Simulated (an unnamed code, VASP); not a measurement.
**TaC in two plane-wave programs**

Wanted: the spread between two codes on one cell, functional and k mesh. The cell is taken from a series of runs on this material, whose earlier steps may have relaxed, scaled, displaced or heated it; both programs get it as it stands.

Main program and level: unnamed code; plane waves, with VASP 6.6.1 beside it; PBEsol.

## (1) The starting structure

Symmetry: Fm-3m, No. 225, cubic system. Conventional cell: a = 4.527 Å, b = 4.527 Å, c = 4.527 Å, α = 90.00°, β = 90.00°, γ = 90.00°. C has 6 Ta at 2.26 Å nearest. Nearest to Ta lie 6 C at 2.26 Å. Farther neighbours are not listed.

## (2) the unnamed code: zone-centre phonons, PBEsol

The unnamed code runs on its PAW soft_1 files.

Second derivatives magnify differences that forces hide, and they need a tight electronic threshold.

Input file input.yaml:

```yaml
crystal:
  lattice:
    - [0.0, 2.2632971982, 2.2632971982]
    - [2.2632971982, 0.0, 2.2632971982]
    - [2.2632971982, 2.2632971982, 0.0]
  atoms:
    - { symbol: C, position: [0.5, 0.5, 0.5] }
    - { symbol: Ta, position: [0.0, 0.0, 0.0] }
kpoints:
  mp_grid: { grid: [16, 16, 16] }
hamiltonian:
  xc: pbesol
  pseudopotentials: { kind: paw, paw: { folder: soft_1 }, xc_functional: pbe }
scf:
  occupations: { method: methfessel_paxton, width: 0.2 }
output:
  eigenvalues: true
phonons:
  method: dfpt
```

Launch:

```console
> dft run input.yaml --threads 4 --pin off --max-ram 10240MiB --backend cpu --events-out ev --progress --plain --runs-dir out
```

Numbers of over 12 decimals in the logs are rounded to 6 here.

Output:

```text
Engine: dft, x86_64-unknown-linux-gnu
Pseudopotentials: kind: paw
Pseudopotential: C, paw, valence charge 4, recommended cutoff 420 eV (normal), soft_1/C.paw
Pseudopotential: Ta, paw, valence charge 13, recommended cutoff 420 eV (normal), soft_1/Ta.paw
Functional definition: PBEsol
  exchange = pbesol_x
  correlation = pbesol_c
Crystal: 2 atoms, lattice volume = 23.188 Å³
Basis set: ecut = 420 eV, 459 PW (Γ), exchange–correlation on 48×48×48 points (8 copies of the dense FFT grid, shifted against one another)
Bands: 13, of which v1, the nominal top of the filled ones, is band 9 counted from 1 (8 counted from 0)
Symmetry: 48 space group operations
k-points: 349 of 4096 (irreducible under 8 space group operations, time reversal used)
Non-local potential: C, projectors of the file, l = 0: 2, l = 1: 2, l = 2: 1
Non-local potential: Ta, projectors of the file, l = 0: 3, l = 1: 2, l = 2: 2, l = 3: 1
PAW form: soft (Blöchl's): semilocal exchange-correlation on the pseudo side does not see the compensation charge
PAW frozen core: C, regenerated for the run's functional, and the local potential with it (the file was generated under x = pbe(κ = 0.804, μ = 0.219515), c = pbe(β = 0.066725))
PAW frozen core: Ta, regenerated for the run's functional, and the local potential with it (the file was generated under x = pbe(κ = 0.804, μ = 0.219515), c = pbe(β = 0.066725))
PAW one-centre angular grid: C, 110 points (default); XC on 64 Gauss nodes
PAW one-centre angular grid: Ta, 590 points (default); XC on 64 Gauss nodes
Initial density: superposition of atomic densities (chi_scale 0.1, normalization cell, long waves kept (reshape's long-wave potential 0.00 eV rms))
Initial wavefunctions: pseudopotential atomic-orbital guess
Functional: x = pbesol(κ = 0.804, μ = 0.123457), c = pbesol(β = 0.046)
SCF iter   1: F=—  HF=-10056.183427 eV  |F-HF|=—  |Δ(HF+E_count)|=         —  Δρ=9.65e-2  dr2=3.18e0  ethr=3.10e-3  ⟨swp⟩=5.0  Hψ=48847  notcnv=0
automatic band count: the SCF goes on with 17 bands, as 13 were too few: they end inside the smearing window of the response
preconditioner: auto → none  [metal: Δε(μ)=0.028 eV  Ē_g=14.621 eV  σ=0.200 eV  W_gap=0.12  n_scr=8 (ndim 8)  ℏωp=23.1 eV  f_vac=0.000  D(μ)=0.69/eV (n_scr^D=0)  sad-step TF]
SCF iter   2: F=—  HF=-10055.852858 eV  |F-HF|=—  |Δ(HF+E_count)|=   3.31e-1  S|Δr|=    0.00e0  Δρ=7.33e-2  dr2=1.85e0  ethr=3.10e-3  ⟨swp⟩=1.0  Hψ=8737  notcnv=0  defer=11
SCF iter   3: F=—  HF=-10055.419318 eV  |F-HF|=—  |Δ(HF+E_count)|=   4.34e-1  S|Δr|=    0.00e0  Δρ=1.99e-2  dr2=1.32e-1  ethr=3.10e-3  ⟨swp⟩=2.1  Hψ=8176  notcnv=0  defer=11
SCF iter   4: F=—  HF=-10055.386017 eV  |F-HF|=—  |Δ(HF+E_count)|=   3.33e-2  S|Δr|=    0.00e0  Δρ=7.40e-4  dr2=1.01e-4  ethr=7.79e-4  ⟨swp⟩=1.1  Hψ=8504  notcnv=0  defer=872
SCF iter   5: F=—  HF=-10055.386017 eV  |F-HF|=—  |Δ(HF+E_count)|=   2.52e-7  S|Δr|=    0.00e0  Δρ=8.11e-5  dr2=6.66e-7  ethr=5.93e-7  ⟨swp⟩=2.1  Hψ=6875  notcnv=0  defer=899
SCF iter   6: F=—  HF=-10055.386018 eV  |F-HF|=—  |Δ(HF+E_count)|=   7.26e-7  S|Δr|=    0.00e0  Δρ=1.55e-5  dr2=2.36e-8  ethr=3.92e-9  ⟨swp⟩=2.0  Hψ=7927  notcnv=0  defer=948
SCF iter   7: F=—  HF=-10055.386018 eV  |F-HF|=—  |Δ(HF+E_count)|=  7.28e-11  S|Δr|=    0.00e0  Δρ=4.00e-6  dr2=2.31e-9  ethr=1.39e-10  ⟨swp⟩=2.7  Hψ=8059  notcnv=0  defer=948
SCF iter   8: F=—  HF=-10055.386018 eV  |F-HF|=—  |Δ(HF+E_count)|=  1.26e-10  S|Δr|=    0.00e0  Δρ=5.92e-7  dr2=5.15e-11  ethr=1.36e-11  ⟨swp⟩=1.8  Hψ=5715  notcnv=0  defer=948
SCF iter   9: F=-10055.386018 eV  HF=-10055.386018 eV  |F-HF|=3.64e-12  |Δ(HF+E_count)|=  5.46e-12  S|Δr|=    0.00e0  Δρ=5.23e-8  dr2=4.45e-13  ethr=1.00e-12  ⟨swp⟩=10.2  Hψ=26742  notcnv=0
SCF 1 converged in 9 iterations: F = -10055.386018 eV  dr2 = 4.45e-13
  greatest PAW one-centre occupation: 0.999 electrons in one spin orbital (limit 2), on the Ta atom at site 1 (counted from 0), in its partial waves of l = 0
DFPT response loops at Γ: preconditioner auto → Kerker (q_TF=auto, 2.591 Å⁻¹) (partly filled bands, converged f_vac=0.000); β = 1.00, the filter's whole step (`scf.mixing.beta` (0.50) is not read by the response loops under this deck's `scf.mixing.preconditioner`; to damp them name `kerker` or `kerker_dos`, under which they read `scf.mixing.beta`, and type it under 1.00, their step now; both keys bind the ground state too); Broyden in place of MSR1
SCF converged after 9 iterations
Stability not checked: this state was not tested for a lower state beside it, because cold or Methfessel-Paxton smearing, or corrected tetrahedra, fill the levels in a way that the test cannot read (fill_not_monotonic; see scf.lower_state_search)
Free energy (F): -10055.386018 eV
Harris-Foulkes:  -10055.386018 eV  (|F-HF|=3.64e-12)
Internal energy: -10055.389414 eV  (E = F + TS)
E sigma→0 (E₀):  -10055.386867 eV
Entropy (-TS):   0.003396 eV (1.698 meV/atom)
Fermi energy:    18.729175 eV
--- Per-component energies (eV) ---
  E_band       = -84.399396
  E_kinetic    = 476.156177
  E_local      = -577.461006  (includes V_loc(G=0)·N_el)
  E_nonlocal   = 14.608431
  E_hartree    = 202.997920
  E_xc         = -365.482986
  E_vxc        = -291.277975  (∫ρ·V_xc dr)
  E_paw        = -8277.068432  (= ΣΔE_a)
  E_vpaw       = -112.420976  (= ΣTr[D̂ρ^β])
  E_aug_tail   = 0.000121  (compensation charges beyond the density's cutoff)
  E_ewald      = -1529.374452
  E_core_change = 0.234813  (= ΣΔE_core)
  E_smearing   = 0.003396  (= −TS)
  E_closure    = 0.000000  (closes the sum)
  Σ components = -10055.386018   (vs F -10055.386018, Δ=0.00e0)
--- Band table (eV; the first three rows and the last of 349) ---
  k-point 0: bands = [... 5 lower, 17.4839, 17.4839, 17.4839, 18.3121, 18.3121, 18.3121, 19.3490, 19.3490, ... 4 higher]
  k-point 1: bands = [... 5 lower, 16.9079, 17.2395, 17.2395, 17.9548, 17.9548, 18.6490, 20.1574, 20.1574, ... 4 higher]
  k-point 2: bands = [... 5 lower, 15.9060, 16.4086, 16.4086, 18.1135, 18.1135, 19.0307, 21.4387, 21.4387, ... 4 higher]
  k-point 348: bands = [... 5 lower, 13.6585, 13.8980, 13.8980, 20.2787, 20.2787, 22.5793, 23.3265, 24.6620, ... 4 higher]
--- Phonons (Γ-DFPT): 2 representative perturbations + reference, on 349 of 4096 k-points (Σ response iterations 6) ---
  k mesh reduced under 8 symmetry operations, with k and −k counted as one. Each operation leaves every solved perturbation unchanged. A smaller set is not used because it would not reduce the number of displacements times k-points to solve
  ASR residual: 3.280e-5 → 0.000e0 eV/Å²; symmetrization residual: 5.447e-7 eV/Å²
  ASR residual per site (eV/Å²): 3.28e-5 1.38e-5
  Γ frequencies (cm⁻¹): 0.00 0.00 0.00 501.02 501.02 501.02
  non-analytic LO–TO correction: not included (Born effective charges unavailable; polar crystals: no LO–TO splitting at Γ)
```

Elapsed: 13 s, on 4 threads of Intel Xeon at 2.70GHz, shared host; peak memory 0.64 GiB.

## (3) VASP: zone-centre phonons, PBEsol

The same cell, functional, mesh and smearing now go to VASP, with its own data sets.

Lines of VASP's logs that name or quote its potential files are left out.

Input file INCAR:

```
SYSTEM = TaC
PREC = Accurate
ENCUT = 600
EDIFF = 1E-08
NELM = 120
ISMEAR = 1
SIGMA = 0.2
LREAL = .FALSE.
ALGO = Normal
GGA = PS
NBANDS = 13
LASPH = .TRUE.
LORBIT = 11
LWAVE = .FALSE.
LCHARG = .FALSE.
ISIF = 2
IBRION = 8
GGA_COMPAT = .FALSE.
KPAR = 2
```

Input file POSCAR:

```
TaC
1.0
    0.0000000000      2.2632971982      2.2632971982
    2.2632971982      0.0000000000      2.2632971982
    2.2632971982      2.2632971982      0.0000000000
C Ta
1 1
Direct
    0.5000000000      0.5000000000      0.5000000000
    0.0000000000      0.0000000000      0.0000000000
```

Input file KPOINTS:

```
Automatic mesh
0
Gamma
16 16 16
0 0 0
```

Potentials, in the order of the species: C and Ta_pv (PBE family, release 64).

Launch:

```console
> mpirun -np 2 vasp_std
```

Output:

```text
[banner, memory and clock lines left out]
running    2 mpi-ranks, on    1 nodes
 distrk:  each k-point on    1 cores,    2 groups
 distr:  one band on    1 cores,    1 groups

 POSCAR found type information on POSCAR C Ta
 POSCAR found :  2 types and       2 ions
|                                                                             |
|               ----> ADVICE to this user running VASP <----                  |
|                                                                             |
|     You enforced a specific xc type in the INCAR file but a different       |
|     [... a line on the potential file left out ...]
|     I HOPE YOU KNOW WHAT YOU ARE DOING!                                     |
|                                                                             |

 LDA part: xc-table for (Slater+PW92), standard interpolation
 POSCAR, INCAR and KPOINTS ok, starting setup
 FFT: planning ... GRIDC
 FFT: planning ... GRID_SOFT
 FFT: planning ... GRID
 WAVECAR not read
 entering main loop
       N       E                     dE             d eps       ncg     rms          rms(c)
DAV:   1     0.866776882256E+02    0.86678E+02   -0.85531E+03  3770   0.125E+03
DAV:   2    -0.235657772504E+02   -0.11024E+03   -0.10493E+03  4610   0.314E+02
DAV:   3    -0.266988327933E+02   -0.31331E+01   -0.30944E+01  4593   0.470E+01
DAV:   4    -0.267239582886E+02   -0.25125E-01   -0.25116E-01  4135   0.450E+00
DAV:   5    -0.267241241225E+02   -0.16583E-03   -0.16583E-03  4585   0.344E-01    0.226E+01
DAV:   6    -0.235484776260E+02    0.31756E+01   -0.87465E+00  4343   0.259E+01    0.822E+00
DAV:   7    -0.234932290449E+02    0.55249E-01   -0.41274E-01  4335   0.499E+00    0.544E+00
DAV:   8    -0.234627074027E+02    0.30522E-01   -0.13507E-01  4435   0.279E+00    0.108E+00
DAV:   9    -0.234569701046E+02    0.57373E-02   -0.16993E-02  4410   0.824E-01    0.138E-01
DAV:  10    -0.234569100762E+02    0.60028E-04   -0.89527E-04  4764   0.351E-01    0.434E-02
DAV:  11    -0.234568582785E+02    0.51798E-04   -0.95593E-05  4425   0.916E-02    0.103E-02
DAV:  12    -0.234568584514E+02   -0.17284E-06   -0.11329E-05  4495   0.282E-02    0.400E-03
DAV:  13    -0.234568579944E+02    0.45699E-06   -0.22666E-07  4538   0.470E-03    0.398E-03
DAV:  14    -0.234568579696E+02    0.24814E-07   -0.13500E-07  4395   0.262E-03    0.458E-04
DAV:  15    -0.234568579726E+02   -0.30586E-08   -0.33213E-09  2040   0.478E-04
   1 F= -.23456858E+02 E0= -.23457960E+02  d E =0.330708E-02
 Linear response reoptimize wavefunctions to high precision
DAV:   1    -0.234568579757E+02   -0.31150E-08   -0.10387E-09  3159   0.242E-04
DAV:   2    -0.234568579758E+02   -0.84128E-11   -0.10952E-10  1930   0.854E-05
 Linear response DOF=           2
 Linear response progress:
  Degree of freedom:   1/  2
       N       E                     dE             d eps       ncg     rms          rms(c)
RMM:   1    -0.122175719364E+00   -0.12218E+00    0.36171E-02 19883   0.206E+00
RMM:   2    -0.118319325493E+00    0.38564E-02   -0.32858E-03 15630   0.388E-01    0.139E-01
RMM:   3    -0.118666640119E+00   -0.34731E-03   -0.73934E-04 13800   0.168E-01    0.661E-02
RMM:   4    -0.119462737344E+00   -0.79610E-03   -0.38948E-04 14692   0.117E-01    0.170E-02
RMM:   5    -0.119491950402E+00   -0.29213E-04   -0.16162E-05 16013   0.312E-02    0.284E-03
RMM:   6    -0.119496990230E+00   -0.50398E-05   -0.12426E-06 15826   0.739E-03    0.120E-03
RMM:   7    -0.119488960023E+00    0.80302E-05   -0.14114E-07 16355   0.227E-03    0.211E-04
RMM:   8    -0.119490869753E+00   -0.19097E-05   -0.18422E-08 16623   0.719E-04    0.112E-04
RMM:   9    -0.119489766549E+00    0.11032E-05   -0.82177E-09 16345   0.283E-04    0.160E-05
RMM:  10    -0.119489712712E+00    0.53838E-07   -0.13809E-08 18377   0.863E-05    0.934E-06
RMM:  11    -0.119489776020E+00   -0.63308E-07   -0.42690E-09 17367   0.253E-05    0.233E-06
RMM:  12    -0.119489783199E+00   -0.71795E-08   -0.15242E-09 16084   0.799E-06    0.106E-06
 first order change of Fermi-energy   0.80719E-04
 force on displaced ion       1 direction 1 : -10.429   0.000   0.000
 Linear response progress:
  Degree of freedom:   2/  2
       N       E                     dE             d eps       ncg     rms          rms(c)
RMM:   1    -0.144021297758E+00   -0.14402E+00    0.10992E+01  9388   0.269E+01
RMM:   2    -0.172706800647E+00   -0.28686E-01   -0.29348E-02 14074   0.165E+00    0.118E-01
RMM:   3    -0.171679202958E+00    0.10276E-02   -0.17486E-03 16571   0.308E-01    0.571E-02
RMM:   4    -0.170893270553E+00    0.78593E-03   -0.25611E-04 17608   0.122E-01    0.207E-02
RMM:   5    -0.170630944690E+00    0.26233E-03   -0.24913E-05 17959   0.288E-02    0.455E-03
RMM:   6    -0.170619575493E+00    0.11369E-04   -0.51497E-06 17174   0.992E-03    0.989E-04
RMM:   7    -0.170614616368E+00    0.49591E-05   -0.46853E-06 18364   0.341E-03    0.388E-04
RMM:   8    -0.170615845776E+00   -0.12294E-05   -0.37581E-07 18032   0.145E-03    0.105E-04
RMM:   9    -0.170616936693E+00   -0.10909E-05   -0.37176E-07 17719   0.684E-04    0.527E-05
RMM:  10    -0.170617406292E+00   -0.46960E-06   -0.17938E-07 17646   0.372E-04    0.279E-05
RMM:  11    -0.170617783998E+00   -0.37771E-06   -0.91670E-08 17382   0.232E-04    0.613E-06
RMM:  12    -0.170617851423E+00   -0.67424E-07   -0.32145E-08 19613   0.120E-04    0.119E-06
RMM:  13    -0.170617859473E+00   -0.80506E-08   -0.28844E-08 17681   0.690E-05    0.172E-06
 first order change of Fermi-energy   0.37905E-03
 force on displaced ion       2 direction 1 : -10.441   0.000   0.000
 Linear response finished
```

Hardware: 2 MPI ranks of Intel Xeon Gold 6455B (Sapphire Rapids), shared host.

From OUTCAR (step 3):

```text
ion  position               nearest neighbor table
   1  0.500  0.500  0.500-   2 2.26   2 2.26   2 2.26   2 2.26   2 2.26   2 2.26
   2  0.000  0.000  0.000-   1 2.26   1 2.26   1 2.26   1 2.26   1 2.26   1 2.26

  LATTYP: Found a face centered cubic cell.
 ALAT       =     4.5265943964

 Subroutine GETGRP returns: Found 48 space group operations
 (whereof 48 operations were pure point group operations)

The static configuration has the point symmetry O_h .

 Found    145 irreducible k-points:

   k-points           NKPTS =    145   k-points in BZ     NKDIM =    145   number of bands    NBANDS=     13

   dimension x,y,z NGX =    28 NGY =   28 NGZ =   28
   dimension x,y,z NGXF=    56 NGYF=   56 NGZF=   56

   ENCUT  =  600.0 eV  44.10 Ry    6.64 a.u.   6.39  6.39  6.39*2*pi/ulx,y,z

   NELECT =      15.0000    total number of electrons

 k-points in reciprocal lattice and weights: Automatic mesh
   0.00000000  0.00000000  0.00000000       0.000
   0.06250000  0.00000000  0.00000000       0.002
   0.12500000  0.00000000  0.00000000       0.002
   0.18750000  0.00000000  0.00000000       0.002
   0.25000000  0.00000000  0.00000000       0.002
   0.31250000  0.00000000  0.00000000       0.002
   0.37500000  0.00000000  0.00000000       0.002
   0.43750000  0.00000000  0.00000000       0.002
   0.50000000  0.00000000  0.00000000       0.001
[...]
-0.31250000  0.50000000  0.18750000       0.003
  -0.25000000  0.50000000  0.25000000       0.001

 average (electrostatic) potential at core
       1 -47.4167       2 -35.6648

  Total       -2.4889049     -2.4889049     -2.4889049     -0.0000000      0.0000000     -0.0000000
  in kB     -171.9745289   -171.9745289   -171.9745289     -0.0000000      0.0000000     -0.0000000
  external PRESSURE =    -171.9745289 kB  Pullay stress =       0.0000000 kB

  energy-cutoff  :      600.00
  volume of cell :       23.19
      direct lattice vectors                 reciprocal lattice vectors
     0.000000000  2.263297198  2.263297198    -0.220916635  0.220916635  0.220916635
     2.263297198  0.000000000  2.263297198     0.220916635 -0.220916635  0.220916635
     2.263297198  2.263297198  0.000000000     0.220916635  0.220916635 -0.220916635

 POSITION                                       TOTAL-FORCE (eV/Angst)
 -----------------------------------------------------------------------------------
      2.26330      2.26330      2.26330         0.000000     -0.000000      0.000000
      0.00000      0.00000      0.00000        -0.000000      0.000000     -0.000000
 -----------------------------------------------------------------------------------
    total drift:                                0.000000      0.000000      0.000000

 Eigenvectors and eigenvalues of the dynamical matrix
 ----------------------------------------------------

   1 f  =   15.043827 THz    94.523155 2PiTHz  501.808065 cm-1    62.216243 meV
             X         Y         Z           dx          dy          dz
      2.263297  2.263297  2.263297     0.000000    0.968344    0.000000
      0.000000  0.000000  0.000000     0.000000   -0.249618    0.000000

   2 f  =   15.043827 THz    94.523155 2PiTHz  501.808065 cm-1    62.216243 meV
             X         Y         Z           dx          dy          dz
      2.263297  2.263297  2.263297     0.968344    0.000000    0.000000
      0.000000  0.000000  0.000000    -0.249618    0.000000    0.000000

   3 f  =   15.043827 THz    94.523155 2PiTHz  501.808065 cm-1    62.216243 meV
             X         Y         Z           dx          dy          dz
      2.263297  2.263297  2.263297     0.000000    0.000000    0.968344
      0.000000  0.000000  0.000000     0.000000    0.000000   -0.249618

   4 f/i=    0.001958 THz     0.012301 2PiTHz    0.065303 cm-1     0.008097 meV
             X         Y         Z           dx          dy          dz
      2.263297  2.263297  2.263297     0.000000   -0.249618    0.000000
      0.000000  0.000000  0.000000     0.000000   -0.968344    0.000000

   5 f/i=    0.001958 THz     0.012301 2PiTHz    0.065303 cm-1     0.008097 meV
             X         Y         Z           dx          dy          dz
      2.263297  2.263297  2.263297    -0.249618    0.000000    0.000000
      0.000000  0.000000  0.000000    -0.968344    0.000000    0.000000

   6 f/i=    0.001958 THz     0.012301 2PiTHz    0.065303 cm-1     0.008097 meV
             X         Y         Z           dx          dy          dz
      2.263297  2.263297  2.263297     0.000000    0.000000   -0.249618
      0.000000  0.000000  0.000000     0.000000    0.000000   -0.968344

 ELASTIC MODULI CONTR FROM IONIC RELAXATION (kBar)
 Direction    XX          YY          ZZ          XY          YZ          ZX
 --------------------------------------------------------------------------------
 XX           0.0000      0.0000      0.0000      0.0000      0.0000      0.0000
 YY           0.0000      0.0000      0.0000      0.0000      0.0000      0.0000
 ZZ           0.0000      0.0000      0.0000      0.0000      0.0000      0.0000
 XY           0.0000      0.0000      0.0000      0.0000      0.0000      0.0000
 YZ           0.0000      0.0000      0.0000      0.0000      0.0000      0.0000
 ZX           0.0000      0.0000      0.0000      0.0000      0.0000      0.0000
 --------------------------------------------------------------------------------
```

This run has no spin polarisation. Its electron count is odd, so without a moment it is a metal by construction.

## (4) Side by side

Known differences besides the potentials themselves: the data sets hold 17 valence electrons in the unnamed code (on its PAW soft_1 files) and 15 in VASP; the cutoff is 420 eV in the unnamed code and 600 eV in VASP; the unnamed code makes its cores anew for this functional, VASP keeps those of its PBE data sets. Total energies have different zeros and are not compared.

Compared:

| quantity | unnamed code | VASP | difference |
| --- | --- | --- | --- |
| optical mode 1 to 3 (cm⁻¹) | 501.0 | 501.8 | -0.16 % |

Modes are paired by rising frequency, not by their patterns, so a pair may set unlike modes beside each other; they are those without the splitting of longitudinal modes.

## (5) What came out

| Item | Value |
| --- | --- |
| r.m.s. difference of the optical zone-centre modes, each program's sorted by frequency (zone-centre phonons, PBEsol) | 0.79 cm⁻¹ |

**Reading.** The r.m.s. difference of the optical zone-centre modes, each program's sorted by frequency is 0.79 cm⁻¹ (zone-centre phonons, PBEsol). The data sets hold unlike numbers of valence electrons (17 in the unnamed code and 15 in VASP), so part of the differences may come from the potentials. Such differences can come from data sets, numerical settings and the points named under the comparisons, not from the functional's error against experiment.

[Lines on the potential files, build, host, timing and source positions are cut from VASP's logs without a mark.]

[Logs are printed without paths, hosts, clocks, repeated set-up lines and the standing remarks that a program may print on its own settings, such as how far it seeks lower states.]

[Hosts, paths, dates, database ids (printed as entryN), source tags and the programs' standing remarks are cut or masked in the printed files.]

[VASP runs that did not converge can be left out without a line of their own.]
